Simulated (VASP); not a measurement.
# SrCd2Sb2 (P-3m1) in VASP: a series of runs

Runs on SrCd2Sb2. Level: PBEsol. Tasks: single point.

All numbers are computed with VASP 6.6.1; they aren't measurements. Logs are shortened: lines on timing, memory, paths and dates and some standing lists are left out, and cuts for length are marked.

## (1) The cell of the first run

It takes space group P-3m1 (No. 164, trigonal). Conventional cell: a = 4.709 Å, b = 4.709 Å, c = 7.822 Å, α = 90.00°, β = 90.00°, γ = 120.00°. Sr (site symmetry -3m) has 6 Sb at 3.35 Å and 6 Cd at 3.97 Å within 4.4 Å. Cd (site symmetry 3m) has 4 Sb at 2.87 to 2.97 Å and 3 Cd at 3.40 Å within 3.8 Å. Sb (site symmetry 3m) has 4 Cd at 2.87 to 2.97 Å and 3 Sr at 3.35 Å within 3.8 Å.

## (2) Single point, PBEsol

Input file INCAR:

```
ALGO = Normal
EDIFF = 1E-6
ENCUT = 500
GGA = PS
GGA_COMPAT = F
ISIF = 2
ISMEAR = -1
LASPH = T
LCHARG = F
LREAL = F
LWAVE = F
NBANDS = 30
NELM = 120
PREC = Accurate
SIGMA = 0.05
```

Input file KPOINTS:

```
k-points
0
Gamma
  2 2 2
```

Input file POSCAR:

```
SrCd2Sb2
1.0
    4.7090000000      0.0000000000      0.0000000000
   -2.3545000000      4.0781140000      0.0000000000
    0.0000000000      0.0000000000      7.8220000000
Sr Cd Sb
1 2 2
Direct
    0.0000000000      0.0000000000      0.0000000000
    0.3333333333      0.6666666667      0.6308000000
    0.6666666667      0.3333333333      0.3692000000
    0.3333333333      0.6666666667      0.2508000000
    0.6666666667      0.3333333333      0.7492000000
```

Potentials or basis: VASP PAW PBE potentials, release 64 (Sr_sv, Cd, Sb).

On the command line:

```sh
> cat potpaw_PBE.64/Sr_sv/POTCAR potpaw_PBE.64/Cd/POTCAR potpaw_PBE.64/Sb/POTCAR > POTCAR
> mpirun -np 1 vasp_std > vasp.out
```

OUTCAR:

```text
EDIFF = 1E-6
   ENCUT = 500
   GGA = PS
   ISIF = 2
   ISMEAR = -1
   LASPH = T
   LREAL = F
   NELM = 120
   PREC = Accurate

 ion  position               nearest neighbor table
   1  0.000  0.000  0.000-   4 3.35   5 3.35   5 3.35   4 3.35   5 3.35   4 3.35   2 3.97   3 3.97
                             2 3.97   3 3.97   3 3.97   2 3.97
   2  0.333  0.667  0.631-   5 2.87   5 2.87   5 2.87   4 2.97   3 3.40   3 3.40   3 3.40   1 3.97
                             1 3.97   1 3.97
   3  0.667  0.333  0.369-   4 2.87   4 2.87   4 2.87   5 2.97   2 3.40   2 3.40   2 3.40   1 3.97
                             1 3.97   1 3.97
   4  0.333  0.667  0.251-   3 2.87   3 2.87   3 2.87   2 2.97   1 3.35   1 3.35   1 3.35
   5  0.667  0.333  0.749-   2 2.87   2 2.87   2 2.87   3 2.97   1 3.35   1 3.35   1 3.35

  LATTYP: Found a hexagonal cell.
 ALAT       =     4.7090000000
 C/A-ratio  =     1.6610745381

  Lattice vectors:

 A1 = (   4.7090000000,   0.0000000000,   0.0000000000)
 A2 = (  -2.3545000000,   4.0781140000,   0.0000000000)
 A3 = (   0.0000000000,   0.0000000000,   7.8220000000)

Analysis of symmetry for initial positions (statically):
=====================================================================
 Subroutine PRICEL returns:
 Original cell was already a primitive cell.

 Routine SETGRP: Setting up the symmetry group for a
 hexagonal supercell.

 Subroutine GETGRP returns: Found 12 space group operations
 (whereof 12 operations were pure point group operations)
 out of a pool of 24 trial point group operations.

The static configuration has the point symmetry D_3d.

Analysis of symmetry for dynamics (positions and initial velocities):
=====================================================================
 Subroutine PRICEL returns:
 Original cell was already a primitive cell.

 Routine SETGRP: Setting up the symmetry group for a
 hexagonal supercell.

 Subroutine GETGRP returns: Found 12 space group operations
 (whereof 12 operations were pure point group operations)
 out of a pool of 24 trial point group operations.

The dynamic configuration has the point symmetry D_3d.

 Subroutine INISYM returns: Found 12 space group operations
 (whereof 12 operations are pure point group operations),
 and found     1 'primitive' translations

[... 78 lines left out ...]
   NELM   =    120;   NELMIN=  2; NELMDL= -5     # of ELM steps
   EDIFF  = 0.1E-05   stopping-criterion for ELM
   LREAL  =      F    real-space projection
   EDIFFG = 0.1E-04   stopping-criterion for IOM
   NSW    =      0    number of steps for IOM
   IBRION =     -1    ionic relax: 0-MD 1-quasi-New 2-CG
   NFREE  =      0    steps in history (QN), initial steepest desc. (CG)
   ISIF   =      2    stress and relaxation
   ISYM   =      2    0-nonsym 1-usesym 2-fastsym
   POTIM  = 0.5000    time-step for ionic-motion
   TEBEG  =    0.0;   TEEND  =   0.0 temperature during run
   PSTRESS=    0.0 pullay stress
   NELECT =      44.0000    total number of electrons
   NUPDOWN=      -1.0000    fix difference up-down
   EMIN   =  10.00;   EMAX   =-10.00  energy-range for DOS
   EFERMI =   0.00;   METHOD = LEGACY
   ISMEAR =    -1;   SIGMA  =   0.05  broadening in eV -4-tet -1-fermi 0-gaus
   EFERMI_NEDOS =   21; number of points for ismear=-14 and -15
   IALGO  =     38    algorithm
   IMIX   =      4    mixing-type and parameters
     AMIX     =   0.40;   BMIX     =  1.00
     AMIX_MAG =   1.60;   BMIX_MAG =  1.00
  volume/ion in A,a.u.               =      30.04       202.74
  Fermi-wavevector in a.u.,A,eV,Ry     =   1.087236  2.054578 16.083200  1.182082
  Thomas-Fermi vector in A             =   2.223391
   LORBIT       =      0    0 simple, 1 ext, 2 COOP (PROOUT), +10 PAW based schemes
   GGA     = PS    functional components
   LHFCALC =     F    Hartree Fock is set to
   AEXX    =    0.0000 exact exchange contribution
   IVDW    =     0    specifies the selected vdW correction
   LEPSILON=     F    determine dielectric tensor
   LRPA    =     F    only Hartree local field effects (RPA)
 non-spin polarized calculation
  energy-cutoff  :      500.00
  volume of cell :      150.21
 maximum number of plane-waves:      3851
 NGX is ok and might be reduce to    36
   NGX = 17   NGY = 17   NGZ = 29

 number of electron      43.9999992 magnetization

 Free energy of the ion-electron system (eV)
  ---------------------------------------------------
  ext. energy  EPLUGINS =         0.00000000
  ---------------------------------------------------
  free energy    TOTEN  =       -14.12984669 eV

  energy without entropy =      -14.10117902  energy(sigma->0) =      -14.11551285

 E-fermi :   4.0536     XC(G=0):  -9.4303

 val. band max:        4.0422107413   @ k =   0.0000   0.0000   0.0000
 cond. band min:       4.1591427822   @ k =   0.0000   0.0000   0.0000
 fundamental gap:      0.1169320408
 Fermi energy:         4.0536442243

 k-point     1 :       0.0000    0.0000    0.0000
  band No.  band energies     occupation
      1     -31.8804      2.00000
      2     -14.0065      2.00000
      3     -13.8746      2.00000
      4     -13.8746      2.00000
      5      -6.3638      2.00000
      6      -6.0145      2.00000
[... 121 lines left out ...]
     29       8.3440      0.00000
     30       9.4923      0.00000

------------------------ aborting loop because EDIFF is reached ----------------------------------------

  FORCE on cell =-STRESS in cart. coord.  units (eV):
  Direction    XX          YY          ZZ          XY          YZ          ZX
  --------------------------------------------------------------------------------------
  -------------------------------------------------------------------------------------
  Total        3.2852977      3.2852983     -2.1211915      0.0000000     -0.0000000      0.0000000
  in kB       35.0412384     35.0412448    -22.6247919      0.0000000     -0.0000000      0.0000000
  external PRESSURE =      15.8192305 kB  Pullay stress =       0.0000000 kB

 VOLUME and BASIS-vectors are now :
 -----------------------------------------------------------------------------
  energy-cutoff  :      500.00
  volume of cell :      150.21
      direct lattice vectors                 reciprocal lattice vectors
     4.709000000  0.000000000  0.000000000     0.212359312  0.122605695  0.000000000
    -2.354500000  4.078114000  0.000000000     0.000000000  0.245211389  0.000000000
     0.000000000  0.000000000  7.822000000     0.000000000  0.000000000  0.127844541

 POSITION                                       TOTAL-FORCE (eV/Angst)
 -----------------------------------------------------------------------------------
      0.00000      0.00000      0.00000         0.000000      0.000000      0.000000
     -0.00000      2.71874      4.93412        -0.000000     -0.000000     -0.161153
      2.35450      1.35937      2.88788         0.000000      0.000000      0.161153
     -0.00000      2.71874      1.96176        -0.000000      0.000000     -0.487706
      2.35450      1.35937      5.86024         0.000000      0.000000      0.487706
 -----------------------------------------------------------------------------------
    total drift:                                0.000000     -0.000000      0.000000

  FREE ENERGIE OF THE ION-ELECTRON SYSTEM (eV)
  ---------------------------------------------------
  free  energy   TOTEN  =       -14.1298466850 eV

  energy  without entropy=      -14.1011790175  energy(sigma->0) =      -14.11551285
```

Wall time 17 s (1 thread of Intel Xeon (Emerald Rapids), shared host); peak memory 0.26 GiB.

Results:

```
Free energy            : -14.1298 eV
Pressure               : 1.6 GPa
Largest force          : 0.488 eV/Å
Band gap on the k mesh : zero (bands 22 and 23 overlap by 0.05 eV)
```

Forces in eV/Å, atoms in the order of the input:
```
Sr   0.000  0.000  0.000
Cd   0.000  0.000 -0.161
Cd   0.000  0.000  0.161
Sb   0.000  0.000 -0.488
Sb   0.000  0.000  0.488
```

Levels at points of the mesh, in eV from the Fermi level:
```tsv
k point	band 20	band 21	band 22	band 23	band 24	band 25
(0.00, 0.00, 0.00)	-0.32	-0.01	-0.01	0.11	0.49	1.73
(0.50, 0.00, 0.00)	-2.16	-2.16	-1.40	0.33	2.02	2.18
(0.00, 0.00, 0.50)	-0.88	-0.75	-0.75	-0.06	1.19	2.19
(0.50, 0.00, 0.50)	-2.32	-1.13	-1.11	0.83	1.11	1.23
```

Caveat: the k points lie up to 0.77 Å⁻¹ apart; semilocal functionals underestimate gaps, and a narrow one can read as zero; the PAW data sets were made with another functional, which shifts forces and pressure a little; spin-orbit coupling is left out, which moves the levels of the heavy elements.

## (3) Single point, PBEsol

Input file INCAR:

```
ALGO = Normal
EDIFF = 1E-6
ENCUT = 500
GGA = PS
GGA_COMPAT = False
ISIF = 2
ISMEAR = -1
LASPH = True
LCHARG = True
LELF = True
LREAL = False
LVHAR = True
LWAVE = False
NBANDS = 30
NELM = 120
PREC = Accurate
SIGMA = 0.05
```

Input file KPOINTS:

```
k-points
0
Gamma
  5 5 3
```

POSCAR is that of step 2.

Potentials or basis: VASP PAW PBE potentials, release 64 (Sr_sv, Cd, Sb).

On the command line:

```sh
> cat potpaw_PBE.64/Sr_sv/POTCAR potpaw_PBE.64/Cd/POTCAR potpaw_PBE.64/Sb/POTCAR > POTCAR
> mpirun -np 1 vasp_std > vasp.out
```

OUTCAR:

```text
EDIFF = 1E-6
   ENCUT = 500
   GGA = PS
   ISIF = 2
   ISMEAR = -1
   LASPH = True
   LREAL = False
   NELM = 120
   PREC = Accurate

 ion  position               nearest neighbor table
   1  0.000  0.000  0.000-   4 3.35   5 3.35   5 3.35   4 3.35   5 3.35   4 3.35   2 3.97   3 3.97
                             2 3.97   3 3.97   3 3.97   2 3.97
   2  0.333  0.667  0.631-   5 2.87   5 2.87   5 2.87   4 2.97   3 3.40   3 3.40   3 3.40   1 3.97
                             1 3.97   1 3.97
[... 590 lines left out ...]
  -------------------------------------------------------------------------------------
  Total       -0.0855242     -0.0855242     -0.7481877     -0.0000000      0.0000000      0.0000000
  in kB       -0.9122077     -0.9122079     -7.9802280     -0.0000000      0.0000000      0.0000000
  external PRESSURE =      -3.2682145 kB  Pullay stress =       0.0000000 kB

 VOLUME and BASIS-vectors are now :
 -----------------------------------------------------------------------------
  energy-cutoff  :      500.00
  volume of cell :      150.21
      direct lattice vectors                 reciprocal lattice vectors
     4.709000000  0.000000000  0.000000000     0.212359312  0.122605695  0.000000000
    -2.354500000  4.078114000  0.000000000     0.000000000  0.245211389  0.000000000
     0.000000000  0.000000000  7.822000000     0.000000000  0.000000000  0.127844541

 POSITION                                       TOTAL-FORCE (eV/Angst)
 -----------------------------------------------------------------------------------
      0.00000      0.00000      0.00000         0.000000      0.000000      0.000000
     -0.00000      2.71874      4.93412        -0.000000     -0.000000      0.007121
      2.35450      1.35937      2.88788         0.000000      0.000000     -0.007121
     -0.00000      2.71874      1.96176         0.000000      0.000000     -0.022111
      2.35450      1.35937      5.86024         0.000000     -0.000000      0.022111
 -----------------------------------------------------------------------------------
    total drift:                                0.000000     -0.000000      0.000000

  FREE ENERGIE OF THE ION-ELECTRON SYSTEM (eV)
  ---------------------------------------------------
  free  energy   TOTEN  =       -15.8293744718 eV

  energy  without entropy=      -15.8254874982  energy(sigma->0) =      -15.82743098
```

OSZICAR:

```text
N       E                     dE             d eps       ncg     rms          rms(c)
DAV:   1     0.287625103582E+03    0.28763E+03   -0.19186E+04   720   0.127E+03
DAV:   2     0.535582429939E-01   -0.28757E+03   -0.27764E+03   792   0.310E+02
DAV:   3    -0.161772227418E+02   -0.16231E+02   -0.16061E+02   940   0.739E+01
DAV:   4    -0.167808569596E+02   -0.60363E+00   -0.60222E+00  1118   0.936E+00
DAV:   5    -0.167866717063E+02   -0.58147E-02   -0.58143E-02   866   0.104E+00    0.185E+01
DAV:   6    -0.158643638192E+02    0.92231E+00   -0.27603E+00   852   0.127E+01    0.105E+01
DAV:   7    -0.158345644773E+02    0.29799E-01   -0.74430E-01   822   0.402E+00    0.262E+00
DAV:   8    -0.158295855393E+02    0.49789E-02   -0.95595E-02   816   0.256E+00    0.870E-01
DAV:   9    -0.158294225284E+02    0.16301E-03   -0.10549E-02   810   0.863E-01    0.193E-01
DAV:  10    -0.158293587974E+02    0.63731E-04   -0.23763E-03  1078   0.397E-01    0.498E-02
DAV:  11    -0.158293640475E+02   -0.52501E-05   -0.20281E-04   822   0.652E-02    0.385E-02
DAV:  12    -0.158293677537E+02   -0.37063E-05   -0.45694E-05   880   0.353E-02    0.145E-02
DAV:  13    -0.158293747096E+02   -0.69559E-05   -0.12305E-05   780   0.179E-02    0.610E-03
DAV:  14    -0.158293744718E+02    0.23786E-06   -0.60639E-07   554   0.640E-03
   1 F= -.15829374E+02 E0= -.15827431E+02  d E =-.388697E-02
```

stdout:

```text
POSCAR found type information on POSCAR SrCdSb
 POSCAR found :  3 types and       5 ions
 scaLAPACK will be used
 -----------------------------------------------------------------------------
|                                                                             |
|                                                                             |
|     You enforced a specific xc type in the INCAR file but a different       |
|     I HOPE YOU KNOW WHAT YOU ARE DOING!                                     |
|                                                                             |
 -----------------------------------------------------------------------------

 LDA part: xc-table for (Slater+PW92), standard interpolation
 POSCAR, INCAR and KPOINTS ok, starting setup
 FFT: planning ... GRIDC
 FFT: planning ... GRID_SOFT
 FFT: planning ... GRID
 WAVECAR not read
 entering main loop
```

It took 58 s on 1 thread of Intel Xeon 8481C, shared host; peak memory 0.29 GiB.

Results:

```yaml
Free_energy: -15.8294 eV
Pressure: -0.3 GPa
Largest_force: 0.022 eV/Å
Band_gap_on_the_k_mesh: zero (filled and empty bands overlap)
```

Forces on the atoms (eV/Å):
```
Sr   0.000  0.000  0.000
Cd   0.000  0.000  0.007
Cd   0.000  0.000 -0.007
Sb   0.000  0.000 -0.022
Sb   0.000  0.000  0.022
```

Stress tensor (GPa, compression positive):
```
-0.09  0.00  0.00
 0.00 -0.09  0.00
 0.00  0.00 -0.80
```

Caveat: semilocal functionals underestimate gaps, and a narrow one can read as zero; the PAW data sets were made with another functional, which shifts forces and pressure a little; spin-orbit coupling is left out, which moves the levels of the heavy elements.

The gap in the log of VASP goes by the Fermi energy; the results here count the filled bands.